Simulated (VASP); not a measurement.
# Li3Au (P1) in VASP: further runs

Runs on Li3Au. Level: r2SCAN. Tasks: single point.

Program: VASP 6.6.1. These are calculated values, not measurements. Logs are shortened: lines on timing, memory, paths and dates and some standing lists are left out, and cuts for length are marked.

**1. The cell of the first run**

The typed cell holds 4 atoms: a = 4.712 Å, b = 4.870 Å, c = 4.788 Å, α = 130.13°, β = 129.70°, γ = 74.17°.

**2. Single point, r2SCAN**

The input, POSCAR:

```
Li3Au
1.0
   -2.0191800000      1.9744500000      3.7722500000
    2.0844200000     -2.0944300000      3.8709700000
    1.9877300000      2.0629700000     -3.8362000000
Li Au
3 1
Direct
    0.7155637494      0.2591740493      0.5141290315
    0.2941800000      0.7614000000      0.5547700000
    0.5225000000      0.5112300000      0.0164400000
    0.9750100000      0.9697700000      0.9578400000
```

The input, INCAR.step1:

```
PREC = Accurate
ENCUT = 520
ISMEAR = -1
SIGMA = 0.1
LREAL = F
LASPH = T
NELM = 80
NBANDS = 18
GGA = PE
ALGO = Normal
EDIFF = 1E-4
LWAVE = T
LCHARG = F
```

The input, INCAR.step2:

```
PREC = Accurate
ENCUT = 520
EDIFF = 1E-7
ISMEAR = -1
SIGMA = 0.1
LREAL = F
LASPH = T
NELM = 80
ALGO = Normal
ISIF = 2
LWAVE = F
LCHARG = F
METAGGA = R2SCAN
LMIXTAU = T
NBANDS = 18
ISTART = 1
```

The input, KPOINTS:

```
Automatic mesh
0
Gamma
  5 4 6
```

Potentials or basis: VASP PAW PBE potentials, release 64 (Li_sv, Au).

Launch:

```bash
cat potpaw_PBE.64/Li_sv/POTCAR potpaw_PBE.64/Au/POTCAR > POTCAR
cp INCAR.step1 INCAR
mpirun -np 1 vasp_std > vasp.out
cp INCAR.step2 INCAR
mpirun -np 1 vasp_std > vasp.out
```

OUTCAR:

```text
PREC = Accurate
   ENCUT = 520
   EDIFF = 1E-7
   ISMEAR = -1
   LREAL = F
   LASPH = T
   NELM = 80
   ISIF = 2
   METAGGA = R2SCAN
   ISTART = 1

 ion  position               nearest neighbor table
   1  0.716  0.259  0.514-   3 2.55   4 2.69   4 2.74   4 2.76   4 2.99
   2  0.294  0.761  0.555-   4 2.53   4 2.71   4 2.96   4 2.98
   3  0.523  0.511  0.016-   1 2.55   4 2.68   4 2.88   4 2.91   4 3.01
   4  0.975  0.970  0.958-   2 2.53   3 2.68   1 2.69   2 2.71   1 2.74   1 2.76   3 2.88   3 2.91
                             2 2.96   2 2.98   1 2.99   3 3.01

  LATTYP: Found a triclinic cell.
 ALAT       =     4.0380489053
 B/A-ratio  =     1.4090903392
 C/A-ratio  =     1.2060013554
 COS(alpha) =     0.0029102514
 COS(beta)  =     0.4459322557
 COS(gamma) =     0.6984788288

  Lattice vectors:

 A1 = (  -0.0314500000,   4.0374200000,  -0.0639500000)
 A2 = (   4.0407000000,   4.0059600000,  -0.0291800000)
 A3 = (  -2.0844200000,   2.0944300000,  -3.8709700000)

Analysis of symmetry for initial positions (statically):
=====================================================================
 Subroutine PRICEL returns:
 Original cell was already a primitive cell.

 Routine SETGRP: Setting up the symmetry group for a
 triclinic supercell.

 Subroutine GETGRP returns: Found  1 space group operations
 (whereof  1 operations were pure point group operations)
 out of a pool of  2 trial point group operations.

The static configuration has the point symmetry C_1 .

Analysis of symmetry for dynamics (positions and initial velocities):
=====================================================================
 Subroutine PRICEL returns:
 Original cell was already a primitive cell.

 Routine SETGRP: Setting up the symmetry group for a
 triclinic supercell.

 Subroutine GETGRP returns: Found  1 space group operations
 (whereof  1 operations were pure point group operations)
 out of a pool of  2 trial point group operations.

The dynamic configuration has the point symmetry C_1 .

 Subroutine INISYM returns: Found  1 space group operations
 (whereof  1 operations are pure point group operations),
 and found     1 'primitive' translations

----------------------------------------------------------------------------------------

                                     Primitive cell

  volume of cell :      62.8072

  direct lattice vectors                    reciprocal lattice vectors
    -2.019180000  1.974450000  3.772250000     0.000779487  0.249823345  0.134749877
     2.084420000 -2.094430000  3.870970000     0.244501157  0.003944834  0.128809853
     1.987730000  2.062970000 -3.836200000     0.247483725  0.249639343  0.001806292

  length of vectors
     4.712261743  4.869892453  4.787833144     0.283848270  0.276384435  0.351527038

  position of ions in fractional coordinates (direct lattice)
     0.715563749  0.259174049  0.514129031
     0.294180000  0.761400000  0.554770000
     0.522500000  0.511230000  0.016440000
     0.975010000  0.969770000  0.957840000

  ion indices of the primitive-cell ions
   primitive index   ion index
                 1           1
                 2           2
                 3           3
                 4           4

----------------------------------------------------------------------------------------

 KPOINTS: Automatic mesh

Automatic generation of k-mesh.
 Grid dimensions read from file:
 generate k-points for:    5    4    6

 Generating k-lattice:

  Cartesian coordinates                     Fractional coordinates (reciprocal lattice)
     0.000155897  0.049964669  0.026949975     0.200000000  0.000000000  0.000000000
     0.061125289  0.000986208  0.032202463     0.000000000  0.250000000  0.000000000
     0.041247287  0.041606557  0.000301049    -0.000000000 -0.000000000  0.166666667

  Length of vectors
     0.056769654  0.069096109  0.058587840

  Shift w.r.t. Gamma in fractional coordinates (k-lattice)
     0.000000000  0.000000000  0.000000000

 Subroutine IBZKPT returns following result:
 ===========================================

 Found     62 irreducible k-points:

 Following reciprocal coordinates:
            Coordinates               Weight
  0.000000  0.000000  0.000000      1.000000
  0.200000  0.000000  0.000000      2.000000
  0.400000 -0.000000  0.000000      2.000000
  0.000000  0.250000  0.000000      2.000000
  0.200000  0.250000  0.000000      2.000000
  0.400000  0.250000  0.000000      2.000000
[... 16 lines left out ...]
  0.200000  0.500000  0.166667      2.000000
  0.400000  0.500000  0.166667      2.000000
 [... further k-points ...]
   k-points           NKPTS =     62   k-points in BZ     NKDIM =     62   number of bands    NBANDS=     18
   number of dos      NEDOS =    301   number of ions     NIONS =      4
   total plane-waves  NPLWV =  46656
   dimension x,y,z NGX =    36 NGY =   36 NGZ =   36
   dimension x,y,z NGXF=    72 NGYF=   72 NGZF=   72
   ions per type =               3   1
   NGX,Y,Z   is equivalent  to a cutoff of  12.70, 12.29, 12.50 a.u.
   NGXF,Y,Z  is equivalent  to a cutoff of  25.40, 24.58, 25.00 a.u.
 SYSTEM =  unknown system
   PREC   = accura    normal or accurate (medium, high low for compatibility)
   ISTART =      1    job   : 0-new  1-cont  2-samecut
   ICHARG =      0    charge: 1-file 2-atom 10-const
   ISPIN  =      1    spin polarized calculation?
   LNONCOLLINEAR =      F non collinear calculations
   LSORBIT =      F    spin-orbit coupling
   LASPH  =      T    aspherical Exc in radial PAW
   ENCUT  =  520.0 eV  38.22 Ry    6.18 a.u.   8.76  9.05  8.90*2*pi/ulx,y,z
   NELM   =     80;   NELMIN=  2; NELMDL=  0     # of ELM steps
   EDIFF  = 0.1E-06   stopping-criterion for ELM
   LREAL  =      F    real-space projection
   EDIFFG = 0.1E-05   stopping-criterion for IOM
   NSW    =      0    number of steps for IOM
   IBRION =     -1    ionic relax: 0-MD 1-quasi-New 2-CG
   NFREE  =      0    steps in history (QN), initial steepest desc. (CG)
   ISIF   =      2    stress and relaxation
   ISYM   =      2    0-nonsym 1-usesym 2-fastsym
   POTIM  = 0.5000    time-step for ionic-motion
   TEBEG  =    0.0;   TEEND  =   0.0 temperature during run
   PSTRESS=    0.0 pullay stress
   NELECT =      20.0000    total number of electrons
   NUPDOWN=      -1.0000    fix difference up-down
   EMIN   =  10.00;   EMAX   =-10.00  energy-range for DOS
   EFERMI =   0.00;   METHOD = LEGACY
   ISMEAR =    -1;   SIGMA  =   0.10  broadening in eV -4-tet -1-fermi 0-gaus
   EFERMI_NEDOS =   21; number of points for ismear=-14 and -15
   IALGO  =     38    algorithm
   IMIX   =      4    mixing-type and parameters
     AMIX     =   0.40;   BMIX     =  1.00
     AMIX_MAG =   1.60;   BMIX_MAG =  1.00
  volume/ion in A,a.u.               =      15.70       105.96
  Fermi-wavevector in a.u.,A,eV,Ry     =   1.117931  2.112584 17.004158  1.249770
  Thomas-Fermi vector in A             =   2.254558
   LORBIT       =      0    0 simple, 1 ext, 2 COOP (PROOUT), +10 PAW based schemes
   METAGGA = R2SCAN    functional components
   LHFCALC =     F    Hartree Fock is set to
   AEXX    =    0.0000 exact exchange contribution
   IVDW    =     0    specifies the selected vdW correction
   LEPSILON=     F    determine dielectric tensor
   LRPA    =     F    only Hartree local field effects (RPA)
 non-spin polarized calculation
  energy-cutoff  :      520.00
  volume of cell :       62.81
 maximum number of plane-waves:      1704
   NGX = 17   NGY = 19   NGZ = 17

 number of electron      20.0000000 magnetization

 Free energy of the ion-electron system (eV)
  ---------------------------------------------------
  ext. energy  EPLUGINS =         0.00000000
  ---------------------------------------------------
  free energy    TOTEN  =       -59.19091913 eV

  energy without entropy =      -59.14389291  energy(sigma->0) =      -59.16740602

 E-fermi :   3.5244     XC(G=0):  -9.7347

 val. band max:        3.5113869485   @ k =   0.2000   0.0000   0.3333
 cond. band min:       3.5430777827   @ k =   0.4000   0.5000   0.3333
 fundamental gap:      0.0316908343
 Fermi energy:         3.5244336272

 k-point     1 :       0.0000    0.0000    0.0000
  band No.  band energies     occupation
      1     -44.3202      2.00000
      2     -44.0988      2.00000
      3     -44.0532      2.00000
      4      -2.8147      2.00000
      5      -1.3029      2.00000
      6      -1.1101      2.00000
[... 10 lines left out ...]
     17      11.5726      0.00000
     18      13.6511      0.00000

 k-point     2 :       0.2000    0.0000    0.0000
  band No.  band energies     occupation
      1     -44.3194      2.00000
      2     -44.0978      2.00000
      3     -44.0546      2.00000
      4      -2.4214      2.00000
      5      -1.2100      2.00000
      6      -1.1001      2.00000
[... 10 lines left out ...]
     17      12.3129      0.00000
     18      12.9326      0.00000

 k-point     3 :       0.4000   -0.0000    0.0000
  band No.  band energies     occupation
      1     -44.3183      2.00000
      2     -44.0961      2.00000
      3     -44.0569      2.00000
      4      -1.7327      2.00000
      5      -1.2460      2.00000
      6      -0.9754      2.00000
[... 10 lines left out ...]
     17      13.2545      0.00000
     18      14.7523      0.00000

 k-point     4 :       0.0000    0.2500    0.0000
  band No.  band energies     occupation
      1     -44.3189      2.00000
      2     -44.0971      2.00000
      3     -44.0558      2.00000
      4      -2.2920      2.00000
      5      -1.2303      2.00000
      6      -1.0845      2.00000
[... 375 lines left out ...]
      4      -1.6579      2.00000
      5      -1.2259      2.00000
      6      -0.9955      2.00000
[... 10 lines left out ...]
     17      14.3098      0.00000
     18      15.1409      0.00000

 k-point    23 :       0.2000    0.5000    0.1667
  band No.  band energies     occupation
      1     -44.3173      2.00000
      2     -44.0955      2.00000
      3     -44.0582      2.00000
      4      -1.4322      2.00000
      5      -1.1990      2.00000
      6      -1.0525      2.00000
[... 10 lines left out ...]
     17      14.4043      0.00000
     18      16.5407      0.00000

 k-point    24 :       0.4000    0.5000    0.1667
  band No.  band energies     occupation
      1     -44.3169      2.00000
      2     -44.0954      2.00000
      3     -44.0586      2.00000
      4      -1.4239      2.00000
      5      -1.1541      2.00000
      6      -0.9436      2.00000
[... 10 lines left out ...]
     17      13.9122      0.00000
     18      15.9907      0.00000

 [... further k-points ...]
[... 5 lines left out ...]
  --------------------------------------------------------------------------------------
  -------------------------------------------------------------------------------------
  Total       -0.0795974      0.0266692     -0.4598491      0.1500458      0.1479644     -0.3930787
  in kB       -2.0304862      0.6803184    -11.7305065      3.8275884      3.7744931    -10.0272283
  external PRESSURE =      -4.3602248 kB  Pullay stress =       0.0000000 kB

 VOLUME and BASIS-vectors are now :
 -----------------------------------------------------------------------------
  energy-cutoff  :      520.00
  volume of cell :       62.81
      direct lattice vectors                 reciprocal lattice vectors
    -2.019180000  1.974450000  3.772250000     0.000779487  0.249823345  0.134749877
     2.084420000 -2.094430000  3.870970000     0.244501157  0.003944834  0.128809853
     1.987730000  2.062970000 -3.836200000     0.247483725  0.249639343  0.001806292

 POSITION                                       TOTAL-FORCE (eV/Angst)
 -----------------------------------------------------------------------------------
      0.11733      1.93066      1.73024        -0.349153      0.304722      0.337416
      2.09581      0.13062      1.92887        -0.001452     -0.604520     -0.047035
      0.04327     -0.00517      3.88689         0.051105     -0.056759     -0.383274
      1.95661      1.86999      3.75747         0.299500      0.356557      0.092893
 -----------------------------------------------------------------------------------
    total drift:                               -0.016740      0.020566     -0.040470

  FREE ENERGIE OF THE ION-ELECTRON SYSTEM (eV)
  ---------------------------------------------------
  free  energy   TOTEN  =       -59.1909191260 eV

  energy  without entropy=      -59.1438929080  energy(sigma->0) =      -59.16740602
```

It took 4.9 min on 1 thread of Intel Xeon Platinum 8488C (Sapphire Rapids), shared host; peak memory 0.25 GiB.

What came out:

| Item | Value |
| --- | --- |
| Free energy | -59.1909 eV |
| Largest force | 0.606 eV/Å |
| Band gap on the k mesh | zero (band 10 reaches 6.13 eV, above the bottom of band 11 at 3.03 eV) |

Forces in eV/Å, atoms in the order of the input:
```
Li  -0.349  0.305  0.337
Li  -0.001 -0.605 -0.047
Li   0.051 -0.057 -0.383
Au   0.299  0.357  0.093
```

Caveat: the k points lie up to 0.43 Å⁻¹ apart; the cutoff is under 1.25 times the usual one of these potentials, so pressure, stress and relaxed cells hold a basis-set (Pulay) error; the PAW data sets were made with another functional, which shifts forces and pressure a little; spin-orbit coupling is left out, which moves the levels of the heavy elements.

(Continued in part 2 of 2.)
